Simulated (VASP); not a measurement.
# Mn3Al (Fm-3m) in VASP: single point with PBEsol

Aim: the single point of Mn3Al with PBEsol.

Program: VASP 6.6.1. These are calculated values, not measurements. Logs are shortened: lines on timing, memory, paths and dates and some standing lists are left out, and cuts for length are marked.

### 1 The cell of the first run

The structure is cubic, space group Fm-3m (No. 225). Conventional cell: a = 5.716 Å, b = 5.716 Å, c = 5.716 Å, α = 90.00°, β = 90.00°, γ = 90.00°. Within 3.3 Å of Mn (site symmetry -43m) lie 4 Al at 2.48 Å and 10 Mn at 2.48 to 2.86 Å. Within 3.3 Å of Mn (site symmetry m-3m) lie 8 Mn at 2.48 Å and 6 Al at 2.86 Å. Within 3.3 Å of Al (site symmetry m-3m) lie 14 Mn at 2.48 to 2.86 Å.

### 2 Single point, PBEsol, collinear spin, ferrimagnetic start

INCAR reads:

```
PREC     = Accurate       # precision mode
ENCUT    = 520            # plane-wave cutoff, eV
EDIFF    = 1E-7           # SCF threshold, eV
ISMEAR   = -1             # smearing method
SIGMA    = 0.1            # smearing width, eV
LREAL    = False          # projectors in reciprocal space
LASPH    = True           # aspherical terms in the spheres
NELM     = 150            # most SCF steps
ALGO     = Normal         # electronic algorithm
ISIF     = 2              # what is computed and relaxed
LWAVE    = False          # write WAVECAR
LCHARG   = True           # write CHGCAR
ISPIN    = 2              # spin polarisation
MAGMOM   = 1.1 1.1 -2.3 0 # initial moments
LORBIT   = 11             # projections on sites
LMAXMIX  = 4              # l up to which the mixer works
GGA      = PS             # functional
LELF     = True           # ELF
LVHAR    = True         
NBANDS   = 33             # bands
```

KPOINTS reads:

```
regular mesh
0
Gamma
  12 12 12
```

POSCAR reads:

```
Mn3Al
1.0
    0.0000000000      2.8580280000      2.8580280000
    2.8580280000      0.0000000000      2.8580280000
    2.8580280000      2.8580280000      0.0000000000
Mn Al
3 1
Direct
    0.7500000000      0.7500000000      0.7500000000
    0.2500000000      0.2500000000      0.2500000000
    0.0000000000      0.0000000000      0.0000000000
    0.5000000000      0.5000000000      0.5000000000
```

Potentials or basis: VASP PAW PBE potentials, release 64 (Mn_pv, Al).

Run with:

```bash
> cat potpaw_PBE.64/Mn_pv/POTCAR potpaw_PBE.64/Al/POTCAR > POTCAR
> mpirun -np 1 vasp_std > vasp.out
```

OUTCAR:

```text
PREC = Accurate
   ENCUT = 520
   EDIFF = 1E-7
   ISMEAR = -1
   LREAL = False
   LASPH = True
   NELM = 150
   ISIF = 2
   ISPIN = 2
   LORBIT = 11
   GGA = PS

 ion  position               nearest neighbor table
   1  0.750  0.750  0.750-   4 2.48   4 2.48   3 2.48   3 2.48   4 2.48   3 2.48   4 2.48   3 2.48
                             2 2.86   2 2.86   2 2.86   2 2.86   2 2.86   2 2.86
   2  0.250  0.250  0.250-   3 2.48   3 2.48   4 2.48   4 2.48   4 2.48   4 2.48   3 2.48   3 2.48
                             1 2.86   1 2.86   1 2.86   1 2.86   1 2.86   1 2.86
   3  0.000  0.000  0.000-   1 2.48   1 2.48   2 2.48   2 2.48   2 2.48   2 2.48   1 2.48   1 2.48
                             4 2.86   4 2.86   4 2.86   4 2.86   4 2.86   4 2.86
   4  0.500  0.500  0.500-   2 2.48   2 2.48   1 2.48   1 2.48   2 2.48   1 2.48   2 2.48   1 2.48
                             3 2.86   3 2.86   3 2.86   3 2.86   3 2.86   3 2.86

  LATTYP: Found a face centered cubic cell.
 ALAT       =     5.7160560000

  Lattice vectors:

 A1 = (   0.0000000000,   2.8580280000,   2.8580280000)
 A2 = (   2.8580280000,   0.0000000000,   2.8580280000)
 A3 = (   2.8580280000,   2.8580280000,   0.0000000000)

Analysis of symmetry for initial positions (statically):
=====================================================================
 Subroutine PRICEL returns:
 Original cell was already a primitive cell.

 Routine SETGRP: Setting up the symmetry group for a
 face centered cubic supercell.

 Subroutine GETGRP returns: Found 48 space group operations
 (whereof 48 operations were pure point group operations)
 out of a pool of 48 trial point group operations.

The static configuration has the point symmetry O_h .

Analysis of symmetry for dynamics (positions and initial velocities):
=====================================================================
 Subroutine PRICEL returns:
 Original cell was already a primitive cell.

 Routine SETGRP: Setting up the symmetry group for a
 face centered cubic supercell.

 Subroutine GETGRP returns: Found 48 space group operations
 (whereof 48 operations were pure point group operations)
 out of a pool of 48 trial point group operations.

The dynamic configuration has the point symmetry O_h .

Analysis of structural, dynamic, and magnetic symmetry:
=====================================================================
 Subroutine PRICEL returns:
 Original cell was already a primitive cell.

 Routine SETGRP: Setting up the symmetry group for a
 face centered cubic supercell.

 Subroutine GETGRP returns: Found 48 space group operations
 (whereof 48 operations were pure point group operations)
 out of a pool of 48 trial point group operations.

The overall configuration has the point symmetry O_h .

 Subroutine INISYM returns: Found 48 space group operations
 (whereof 48 operations are pure point group operations),
 and found     1 'primitive' translations

----------------------------------------------------------------------------------------

                                     Primitive cell

  volume of cell :      46.6906

  direct lattice vectors                    reciprocal lattice vectors
     0.000000000  2.858028000  2.858028000    -0.174945802  0.174945802  0.174945802
     2.858028000  0.000000000  2.858028000     0.174945802 -0.174945802  0.174945802
     2.858028000  2.858028000  0.000000000     0.174945802  0.174945802 -0.174945802

  length of vectors
     4.041861959  4.041861959  4.041861959     0.303015017  0.303015017  0.303015017

  position of ions in fractional coordinates (direct lattice)
     0.750000000  0.750000000  0.750000000
     0.250000000  0.250000000  0.250000000
     0.000000000  0.000000000  0.000000000
     0.500000000  0.500000000  0.500000000

  ion indices of the primitive-cell ions
   primitive index   ion index
                 1           1
                 2           2
                 3           3
                 4           4

----------------------------------------------------------------------------------------

 KPOINTS: regular mesh

Automatic generation of k-mesh.
 Grid dimensions read from file:
 generate k-points for:   12   12   12

 Generating k-lattice:

  Cartesian coordinates                     Fractional coordinates (reciprocal lattice)
    -0.014578817  0.014578817  0.014578817     0.083333333  0.000000000  0.000000000
     0.014578817 -0.014578817  0.014578817     0.000000000  0.083333333  0.000000000
     0.014578817  0.014578817 -0.014578817     0.000000000  0.000000000  0.083333333

  Length of vectors
     0.025251251  0.025251251  0.025251251

  Shift w.r.t. Gamma in fractional coordinates (k-lattice)
     0.000000000  0.000000000  0.000000000

 Subroutine IBZKPT returns following result:
 ===========================================

 Found     72 irreducible k-points:

 Following reciprocal coordinates:
            Coordinates               Weight
  0.000000  0.000000  0.000000      1.000000
  0.083333  0.000000  0.000000      8.000000
  0.166667  0.000000  0.000000      8.000000
  0.250000  0.000000  0.000000      8.000000
  0.333333  0.000000  0.000000      8.000000
  0.416667  0.000000  0.000000      8.000000
[... 16 lines left out ...]
  0.500000  0.166667  0.000000     24.000000
 -0.416667  0.166667  0.000000     24.000000
 [... further k-points ...]
   k-points           NKPTS =     72   k-points in BZ     NKDIM =     72   number of bands    NBANDS=     33
   number of dos      NEDOS =    301   number of ions     NIONS =      4
   total plane-waves  NPLWV =  27000
   dimension x,y,z NGX =    30 NGY =   30 NGZ =   30
   dimension x,y,z NGXF=    60 NGYF=   60 NGZF=   60
   ions per type =               3   1
   NGX,Y,Z   is equivalent  to a cutoff of  12.34, 12.34, 12.34 a.u.
   NGXF,Y,Z  is equivalent  to a cutoff of  24.68, 24.68, 24.68 a.u.
 SYSTEM =  unknown system
   PREC   = accura    normal or accurate (medium, high low for compatibility)
   ISTART =      0    job   : 0-new  1-cont  2-samecut
   ICHARG =      2    charge: 1-file 2-atom 10-const
   ISPIN  =      2    spin polarized calculation?
   LNONCOLLINEAR =      F non collinear calculations
   LSORBIT =      F    spin-orbit coupling
   LASPH  =      T    aspherical Exc in radial PAW
   ENCUT  =  520.0 eV  38.22 Ry    6.18 a.u.   7.52  7.52  7.52*2*pi/ulx,y,z
   NELM   =    150;   NELMIN=  2; NELMDL= -5     # of ELM steps
   EDIFF  = 0.1E-06   stopping-criterion for ELM
   LREAL  =      F    real-space projection
   EDIFFG = 0.1E-05   stopping-criterion for IOM
   NSW    =      0    number of steps for IOM
   IBRION =     -1    ionic relax: 0-MD 1-quasi-New 2-CG
   NFREE  =      0    steps in history (QN), initial steepest desc. (CG)
   ISIF   =      2    stress and relaxation
   ISYM   =      2    0-nonsym 1-usesym 2-fastsym
   POTIM  = 0.5000    time-step for ionic-motion
   TEBEG  =    0.0;   TEEND  =   0.0 temperature during run
   PSTRESS=    0.0 pullay stress
   NELECT =      42.0000    total number of electrons
   NUPDOWN=      -1.0000    fix difference up-down
   EMIN   =  10.00;   EMAX   =-10.00  energy-range for DOS
   EFERMI =   0.00;   METHOD = LEGACY
   ISMEAR =    -1;   SIGMA  =   0.10  broadening in eV -4-tet -1-fermi 0-gaus
   EFERMI_NEDOS =   21; number of points for ismear=-14 and -15
   IALGO  =     38    algorithm
   IMIX   =      4    mixing-type and parameters
     AMIX     =   0.40;   BMIX     =  1.00
     AMIX_MAG =   1.60;   BMIX_MAG =  1.00
  volume/ion in A,a.u.               =      11.67        78.77
  Fermi-wavevector in a.u.,A,eV,Ry     =   1.580331  2.986393 33.979826  2.497447
  Thomas-Fermi vector in A             =   2.680575
   LORBIT       =     11    0 simple, 1 ext, 2 COOP (PROOUT), +10 PAW based schemes
   GGA     = PS    functional components
   LHFCALC =     F    Hartree Fock is set to
   AEXX    =    0.0000 exact exchange contribution
   IVDW    =     0    specifies the selected vdW correction
   LEPSILON=     F    determine dielectric tensor
   LRPA    =     F    only Hartree local field effects (RPA)
 spin polarized calculation
  energy-cutoff  :      520.00
  volume of cell :       46.69
 maximum number of plane-waves:      1283
   NGX = 15   NGY = 15   NGZ = 15

 number of electron      42.0000000 magnetization      -0.1000000

 number of electron      42.0000040 magnetization       1.2656847

 Free energy of the ion-electron system (eV)
  ---------------------------------------------------
  ext. energy  EPLUGINS =         0.00000000
  ---------------------------------------------------
  free energy    TOTEN  =       -33.47193089 eV

  energy without entropy =      -33.27937648  energy(sigma->0) =      -33.37565368

 E-fermi :   9.8226     XC(G=0): -13.1478

 val. band max:        9.8222590274   @ k =  -0.2500   0.5000   0.2500
 cond. band min:       9.8234046322   @ k =  -0.1667   0.2500   0.0833
 fundamental gap:      0.0011456048
 Fermi energy:         9.8226393987

 spin component 1

 k-point     1 :       0.0000    0.0000    0.0000
  band No.  band energies     occupation
      1     -38.3998      1.00000
      2     -38.3998      1.00000
      3     -38.3998      1.00000
      4     -38.2838      1.00000
      5     -38.2838      1.00000
      6     -38.2838      1.00000
[... 853 lines left out ...]
     32      20.8635      0.00000
     33      20.9860      0.00000

 [... further k-points ...]

 spin component 2

 k-point     1 :       0.0000    0.0000    0.0000
  band No.  band energies     occupation
      1     -38.5252      1.00000
      2     -38.5252      1.00000
      3     -38.5252      1.00000
      4     -37.5141      1.00000
      5     -37.5141      1.00000
      6     -37.5141      1.00000
[... 853 lines left out ...]
     32      21.0281      0.00000
     33      21.0862      0.00000

 [... further k-points ...]

------------------------ aborting loop because EDIFF is reached ----------------------------------------

  FORCE on cell =-STRESS in cart. coord.  units (eV):
  Direction    XX          YY          ZZ          XY          YZ          ZX
  --------------------------------------------------------------------------------------
  -------------------------------------------------------------------------------------
  Total       -3.1529718     -3.1529718     -3.1529718     -0.0000000     -0.0000000      0.0000000
  in kB     -108.1935157   -108.1935157   -108.1935157     -0.0000000     -0.0000000      0.0000000
  external PRESSURE =    -108.1935157 kB  Pullay stress =       0.0000000 kB

 VOLUME and BASIS-vectors are now :
 -----------------------------------------------------------------------------
  energy-cutoff  :      520.00
  volume of cell :       46.69
      direct lattice vectors                 reciprocal lattice vectors
     0.000000000  2.858028000  2.858028000    -0.174945802  0.174945802  0.174945802
     2.858028000  0.000000000  2.858028000     0.174945802 -0.174945802  0.174945802
     2.858028000  2.858028000  0.000000000     0.174945802  0.174945802 -0.174945802

 POSITION                                       TOTAL-FORCE (eV/Angst)
 -----------------------------------------------------------------------------------
      4.28704      4.28704      4.28704         0.000000      0.000000     -0.000000
      1.42901      1.42901      1.42901         0.000000     -0.000000      0.000000
      0.00000      0.00000      0.00000        -0.000000      0.000000      0.000000
      2.85803      2.85803      2.85803        -0.000000      0.000000      0.000000
 -----------------------------------------------------------------------------------
    total drift:                                0.000000     -0.000000      0.000000

  FREE ENERGIE OF THE ION-ELECTRON SYSTEM (eV)
  ---------------------------------------------------
  free  energy   TOTEN  =       -33.4719308864 eV

  energy  without entropy=      -33.2793764815  energy(sigma->0) =      -33.37565368

 total charge

# of ion       s       p       d       tot
------------------------------------------
    1        0.363   6.357   5.186  11.906
    2        0.363   6.357   5.186  11.906
    3        0.398   6.381   5.059  11.838
    4        0.415   0.450   0.000   0.865
--------------------------------------------------
tot          1.539  19.546  15.430  36.514

 magnetization (x)

# of ion       s       p       d       tot
------------------------------------------
    1        0.004   0.005   0.737   0.746
    2        0.004   0.005   0.737   0.746
    3       -0.011  -0.012  -0.212  -0.234
    4       -0.003  -0.006   0.000  -0.009
--------------------------------------------------
tot         -0.007  -0.008   1.262   1.248
```

It took 5.5 min on 1 thread of Intel Xeon Platinum 8488C (Sapphire Rapids), shared host; peak memory 0.29 GiB.

Results:

| Item | Value |
| --- | --- |
| Free energy | -33.4719 eV |
| Pressure | -10.8 GPa |
| Net moment | 1.27 μB per cell |
| Site moments | Mn +0.75, -0.23 (each value once); Al -0.01 μB |
| Valence electrons inside the program's atomic spheres | Mn 11.91, 11.84 (each value once); Al 0.86 |

Caveat: the cell stands under tension; the PAW data sets were made with another functional, which shifts forces and pressure a little.
